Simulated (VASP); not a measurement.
# Ta2O5 (P2/m) in VASP: a series of runs, part 2 of 2

VASP 6.6.1.

### Step 3. Relaxation of cell and atoms, PBEsol

This run uses another cell than the first one, of 13.84 Å³/atom, 1.005 times its volume.

The input, INCAR:

```
ALGO = Normal
EDIFF = 1E-6
EDIFFG = -0.005
ENCUT = 600
GGA = PS
IBRION = 2
ISIF = 3
ISMEAR = 0
LASPH = True
LCHARG = False
LREAL = False
LWAVE = False
NELM = 100
NSW = 100
PREC = Accurate
SIGMA = 0.02
```

The input, KPOINTS:

```
k-points
0
Gamma
  8 8 4
```

The input, POSCAR:

```
Ta2O5
1.0
    3.8414080139      0.0000000000      0.0000000000
    0.0000000000      3.8627157500      0.0000000000
   -1.8189421445      0.0000000000      6.5289594201
Ta O
2 5
Direct
    0.6495307300      0.0000000000      0.7913145300
    0.3504692700      0.0000000000      0.2086854700
    0.6621243000      0.5000000000      0.7983292900
    0.3378757000      0.5000000000      0.2016707100
    0.1897605700      0.0000000000      0.8706212500
    0.8102394300      0.0000000000      0.1293787500
    0.5000000000      0.0000000000      0.5000000000
```

Potentials or basis: VASP PAW PBE potentials, release 64 (Ta_pv, O).

Run with:

```
$ cat potpaw_PBE.64/Ta_pv/POTCAR potpaw_PBE.64/O/POTCAR > POTCAR
$ mpirun -np 1 vasp_std > vasp.out
```

OUTCAR:

```text
EDIFF = 1E-6
   EDIFFG = -0.005
   ENCUT = 600
   GGA = PS
   IBRION = 2
   ISIF = 3
   ISMEAR = 0
   LASPH = True
   LREAL = False
   NELM = 100
   NSW = 100
   PREC = Accurate

 ion  position               nearest neighbor table
   1  0.650  0.000  0.791-   7 1.90   3 1.93   3 1.93   5 1.98   5 2.00   6 2.21   2 3.33   2 3.34

   2  0.350  0.000  0.209-   7 1.90   4 1.93   4 1.93   6 1.98   6 2.00   5 2.21   1 3.33   1 3.34

   3  0.662  0.500  0.798-   1 1.93   1 1.93
   4  0.338  0.500  0.202-   2 1.93   2 1.93
   5  0.190  0.000  0.871-   1 1.98   1 2.00   2 2.21
   6  0.810  0.000  0.129-   2 1.98   2 2.00   1 2.21
   7  0.500  0.000  0.500-   1 1.90   2 1.90

  LATTYP: Found a simple monoclinic cell.
 ALAT       =     3.8414080139
 B/A-ratio  =     1.0055468557
 C/A-ratio  =     1.7643530617
 COS(beta)  =    -0.2683755528

  Lattice vectors:

 A1 = (   3.8414080139,   0.0000000000,   0.0000000000)
 A2 = (   0.0000000000,   3.8627157500,   0.0000000000)
 A3 = (  -1.8189421445,   0.0000000000,   6.5289594201)

Analysis of symmetry for initial positions (statically):
=====================================================================
 Subroutine PRICEL returns:
 Original cell was already a primitive cell.

 Routine SETGRP: Setting up the symmetry group for a
 simple monoclinic supercell.

 Subroutine GETGRP returns: Found  4 space group operations
 (whereof  4 operations were pure point group operations)
 out of a pool of  4 trial point group operations.

The static configuration has the point symmetry C_2h.

Analysis of symmetry for dynamics (positions and initial velocities):
=====================================================================
 Subroutine PRICEL returns:
 Original cell was already a primitive cell.

 Routine SETGRP: Setting up the symmetry group for a
 simple monoclinic supercell.

 Subroutine GETGRP returns: Found  4 space group operations
[... 147 lines left out ...]
  energy-cutoff  :      600.00
  volume of cell :       96.88
 maximum number of plane-waves:      3260
   NGX = 15   NGY = 15   NGZ = 27

--------------------------------------- Ionic step        1  -------------------------------------------

 number of electron      51.9999988 magnetization

 Free energy of the ion-electron system (eV)
  ---------------------------------------------------
  ext. energy  EPLUGINS =         0.00000000
  ---------------------------------------------------
  free energy    TOTEN  =       -71.14212604 eV

  energy without entropy =      -71.14212604  energy(sigma->0) =      -71.14212604

------------------------ aborting loop because EDIFF is reached ----------------------------------------

  FORCE on cell =-STRESS in cart. coord.  units (eV):
  Direction    XX          YY          ZZ          XY          YZ          ZX
  --------------------------------------------------------------------------------------
  -------------------------------------------------------------------------------------
  Total       -0.4234741      0.0758248     -0.4872511      0.0000000      0.0000000     -0.0275396
  in kB       -7.0034214      1.2539926     -8.0581664      0.0000000      0.0000000     -0.4554509
  external PRESSURE =      -4.6025318 kB  Pullay stress =       0.0000000 kB
[... 104 lines left out ...]
  FREE ENERGIE OF THE ION-ELECTRON SYSTEM (eV)
  ---------------------------------------------------
  free  energy   TOTEN  =       -71.1434666539 eV

  energy  without entropy=      -71.1434666539  energy(sigma->0) =      -71.14346665

[... ionic steps 4 to 42 ...]

--------------------------------------- Ionic step       43  -------------------------------------------

 number of electron      51.9999993 magnetization

------------------------ aborting loop because EDIFF is reached ----------------------------------------
[... 77 lines left out ...]
--------------------------------------- Ionic step       45  -------------------------------------------

 number of electron      51.9999993 magnetization

 Free energy of the ion-electron system (eV)
  ---------------------------------------------------
  ext. energy  EPLUGINS =         0.00000000
  ---------------------------------------------------
  free energy    TOTEN  =       -71.14510032 eV

  energy without entropy =      -71.14510032  energy(sigma->0) =      -71.14510032

 E-fermi :   1.0866     XC(G=0): -10.1366

 val. band max:        0.9022100225   @ k =   0.5000   0.5000   0.5000
 cond. band min:       3.0086462663   @ k =   0.0000   0.0000   0.5000
 fundamental gap:      2.1064362438
 Fermi energy:         1.0866257502

 k-point     1 :       0.0000    0.0000    0.0000
  band No.  band energies     occupation
      1     -33.7062      2.00000
      2     -33.5268      2.00000
      3     -33.4627      2.00000
      4     -33.4511      2.00000
      5     -33.3181      2.00000
      6     -33.2964      2.00000
[... 805 lines left out ...]
     30       6.9551      0.00000
     31       7.2038      0.00000

 [... further k-points ...]
[... 5 lines left out ...]
  --------------------------------------------------------------------------------------
  -------------------------------------------------------------------------------------
  Total        0.0101945      0.0171474     -0.0033364      0.0000000      0.0000000     -0.0027167
  in kB        0.1689679      0.2842078     -0.0552993      0.0000000      0.0000000     -0.0450269
  external PRESSURE =       0.1326255 kB  Pullay stress =       0.0000000 kB
[... 22 lines left out ...]
  FREE ENERGIE OF THE ION-ELECTRON SYSTEM (eV)
  ---------------------------------------------------
  free  energy   TOTEN  =       -71.1451003201 eV

  energy  without entropy=      -71.1451003201  energy(sigma->0) =      -71.14510032

 reached required accuracy - stopping structural energy minimisation
```

It took 56 min on 1 thread of AMD EPYC 9R14 (Zen 4), shared host; peak memory 0.39 GiB.

What came out:

```yaml
Free_energy: -71.1451 eV
Relaxed_volume: 13.81 Å³/atom
Relaxed_cell: a = 3.844 Å, b = 3.864 Å, c = 6.784 Å, α = 90.00°, β = 106.44°, γ = 90.00°
Space_group_after_relaxing_to_0.05_Å: Cmmm (No. 65)
Energy_gained_by_relaxing: 0.4 meV/atom
Ionic_steps: 45
Pressure_after_relaxing: 0.0 GPa
Largest_force_after_relaxing: 0.005 eV/Å
Band_gap_on_the_k_mesh: 2.11 eV, indirect (least direct gap 2.73 eV)
```

Forces on the atoms (eV/Å):
```
Ta   0.001  0.000 -0.004
Ta  -0.001  0.000  0.004
O    0.001  0.000 -0.001
O   -0.001  0.000  0.001
O   -0.004  0.000  0.003
O    0.004  0.000 -0.003
O    0.000  0.000  0.000
```

Step by step:
| step | energy change (eV) | largest force (eV/Å) | pressure (GPa) | volume (Å³) |
| --- | --- | --- | --- | --- |
| 1 | 0.0000 | 0.1647 | -0.46 | 96.88 |
| 3 | -0.0013 | 0.0292 | 0.09 | 96.61 |
| 5 | -0.0017 | 0.0440 | 0.06 | 96.62 |
| 7 | -0.0019 | 0.0160 | -0.01 | 96.66 |
| 9 | -0.0019 | 0.0139 | 0.00 | 96.66 |
| 11 | -0.0020 | 0.0547 | 0.10 | 96.62 |
| 13 | -0.0021 | 0.0306 | 0.03 | 96.65 |
| 15 | -0.0021 | 0.0319 | -0.21 | 96.74 |
| 17 | -0.0022 | 0.0248 | -0.09 | 96.69 |
| 19 | -0.0022 | 0.0555 | 0.13 | 96.61 |
| 21 | -0.0023 | 0.0338 | 0.05 | 96.64 |
| 23 | -0.0025 | 0.0324 | 0.05 | 96.63 |
| 25 | -0.0026 | 0.0212 | -0.04 | 96.68 |
| 27 | -0.0027 | 0.0201 | -0.07 | 96.70 |
| 29 | -0.0027 | 0.0354 | 0.11 | 96.62 |
| 31 | -0.0029 | 0.0153 | 0.02 | 96.65 |
| 33 | -0.0029 | 0.0180 | 0.02 | 96.65 |
| 35 | -0.0029 | 0.0102 | -0.04 | 96.68 |
| 37 | -0.0029 | 0.0074 | 0.03 | 96.66 |
| 39 | -0.0030 | 0.0094 | 0.02 | 96.66 |
| 41 | -0.0030 | 0.0045 | -0.04 | 96.68 |
| 43 | -0.0030 | 0.0065 | 0.00 | 96.67 |
| 45 | -0.0030 | 0.0050 | 0.01 | 96.67 |

Final structure:
```yaml
crystal:
  lattice:
    - [3.84430, 0.00000, -0.02929]
    - [0.00000, 3.86445, 0.00000]
    - [-1.86985, 0.00000, 6.52105]
  atoms:
    - { symbol: Ta, position: [0.64633, 0.00000, 0.79245] }
    - { symbol: Ta, position: [0.35367, 0.00000, 0.20755] }
    - { symbol: O, position: [0.64998, 0.50000, 0.79922] }
    - { symbol: O, position: [0.35002, 0.50000, 0.20078] }
    - { symbol: O, position: [0.18532, 0.00000, 0.87032] }
    - { symbol: O, position: [0.81468, 0.00000, 0.12968] }
    - { symbol: O, position: [0.50000, 0.00000, 0.50000] }
```

Levels at points of the mesh, in eV from the valence-band top:
| k point | band 22 | band 23 | band 24 | band 25 | band 26 | band 27 | band 28 | band 29 | band 30 | band 31 |
| --- | --- | --- | --- | --- | --- | --- | --- | --- | --- | --- |
| (0.00, 0.00, 0.00) | -1.07 | -0.93 | -0.80 | -0.60 | -0.59 | 2.14 | 2.57 | 2.76 | 4.22 | 4.34 |
| (0.50, 0.00, 0.00) | -1.50 | -1.18 | -1.14 | -0.93 | -0.74 | 2.47 | 3.10 | 3.96 | 4.61 | 4.90 |
| (0.00, 0.50, 0.00) | -2.44 | -2.39 | -1.85 | -1.67 | -0.29 | 4.22 | 5.44 | 5.66 | 5.73 | 5.82 |
| (0.50, 0.50, 0.00) | -2.51 | -1.97 | -0.63 | -0.11 | 0.00 | 3.18 | 4.98 | 5.57 | 6.17 | 6.42 |
| (0.00, 0.00, 0.50) | -1.08 | -0.92 | -0.88 | -0.77 | -0.77 | 2.11 | 2.62 | 2.71 | 4.08 | 4.57 |
| (0.50, 0.00, 0.50) | -1.50 | -1.18 | -1.13 | -0.93 | -0.74 | 2.47 | 3.10 | 3.95 | 4.61 | 4.90 |
| (0.00, 0.50, 0.50) | -2.40 | -2.27 | -1.82 | -1.35 | -0.30 | 4.07 | 5.42 | 5.47 | 5.69 | 5.71 |
| (0.50, 0.50, 0.50) | -2.51 | -1.98 | -0.64 | -0.11 | 0.00 | 3.18 | 4.98 | 5.56 | 6.17 | 6.42 |

Caveat: the PAW data sets were made with another functional, which shifts forces and pressure a little; spin-orbit coupling is left out, which moves the levels of the heavy elements. As with any semilocal functional, this PBEsol gap is likely too small.

### Step 4. Single point, PBEsol

This run uses another cell than the first one, of 13.84 Å³/atom, 1.005 times its volume.

The input, INCAR:

```
SYSTEM = Ta2O5
ALGO = Normal
EDIFF = 1E-7
ENCUT = 520
GGA = PS
ISIF = 2
ISMEAR = 0
LASPH = .TRUE.
LCHARG = .TRUE.
LELF = .TRUE.
LREAL = .FALSE.
LVHAR = .TRUE.
LWAVE = .FALSE.
NBANDS = 35
NELM = 100
PREC = Accurate
SIGMA = 0.1
```

The input, KPOINTS:

```
k-points
0
G
  6 6 4
  0 0 0
```

POSCAR is that of step 3.

Run with:

```
$ cat potpaw_PBE.64/Ta_pv/POTCAR potpaw_PBE.64/O/POTCAR > POTCAR
$ mpirun -np 1 vasp_std > vasp.out
```

Run time: 2.8 min. Hardware: 1 thread of AMD EPYC 9R14 (Zen 4), shared host; peak memory 0.26 GiB.

The run converged. Its results:

```
Free energy            : -71.1286 eV
Pressure               : -0.3 GPa
Largest force          : 0.161 eV/Å
Band gap on the k mesh : 2.13 eV, indirect (least direct gap 2.79 eV)
```

Forces in eV/Å, atoms in the order of the input:
```
Ta  -0.024  0.000  0.159
Ta   0.024  0.000 -0.159
O   -0.005  0.000 -0.007
O    0.005  0.000  0.007
O   -0.007  0.000  0.008
O    0.007  0.000 -0.008
O    0.000  0.000  0.000
```

Stress tensor (GPa, compression positive):
```
-0.54  0.00 -0.04
 0.00  0.30  0.00
-0.04  0.00 -0.63
```

Levels at points of the mesh, in eV from the valence-band top:
```csv
k point,band 23,band 24,band 25,band 26,band 27,band 28,band 29,band 30
"(0.00, 0.00, 0.00)",-0.94,-0.84,-0.63,-0.62,2.17,2.57,2.72,4.26
"(0.50, 0.00, 0.00)",-1.22,-1.16,-0.97,-0.78,2.43,3.08,4.00,4.58
"(0.00, 0.50, 0.00)",-2.41,-1.85,-1.68,-0.32,4.26,5.43,5.63,5.69
"(0.50, 0.50, 0.00)",-1.99,-0.62,-0.12,-0.03,3.15,4.91,5.55,6.14
"(0.00, 0.00, 0.50)",-0.94,-0.90,-0.81,-0.80,2.13,2.61,2.69,4.10
"(0.50, 0.00, 0.50)",-1.26,-1.10,-0.96,-0.77,2.45,3.02,3.86,4.59
"(0.00, 0.50, 0.50)",-2.30,-1.80,-1.36,-0.34,4.09,5.39,5.47,5.66
"(0.50, 0.50, 0.50)",-2.01,-0.72,-0.13,0.00,3.10,4.97,5.52,6.14
```

Caveat: the PAW data sets were made with another functional, which shifts forces and pressure a little; spin-orbit coupling is left out, which moves the levels of the heavy elements. Expect the measured gap to be larger: semilocal functionals such as PBEsol lack the derivative discontinuity.

### Step 5. Summary

| task | cell | k mesh | cutoff (eV) | smearing | gap on the mesh (eV) | pressure (GPa) | largest force (eV/Å) |
| --- | --- | --- | --- | --- | --- | --- | --- |
| single point | a = 3.839, b = 3.860, c = 6.779 Å, angles 90.0, 106.4, 90.0°, 7 atoms | 8 × 8 × 4 | 520 | gaussian 0.02 eV | 2.12 | 0.9 | 0.06 |
| relaxation of cell and atoms | relaxed from a = 3.841, b = 3.863, c = 6.778 Å, angles 90.0, 105.6, 90.0°, 7 atoms | 8 × 8 × 4 | 600 | gaussian 0.02 eV | 2.11 | 0.0 | - |
| single point | a = 3.841, b = 3.863, c = 6.778 Å, angles 90.0, 105.6, 90.0°, 7 atoms | 6 × 6 × 4 | 520 | gaussian 0.1 eV | 2.13 | -0.3 | 0.16 |

Alike in all rows: level PBEsol; potentials or basis VASP PAW PBE potentials, release 64 (Ta_pv, O); no spin polarisation.

Caveats: the PAW data sets were made with another functional, which shifts forces and pressure a little; spin-orbit coupling is left out, which moves the levels of the heavy elements.

Absolute energies hang on the potentials; compare differences alone.
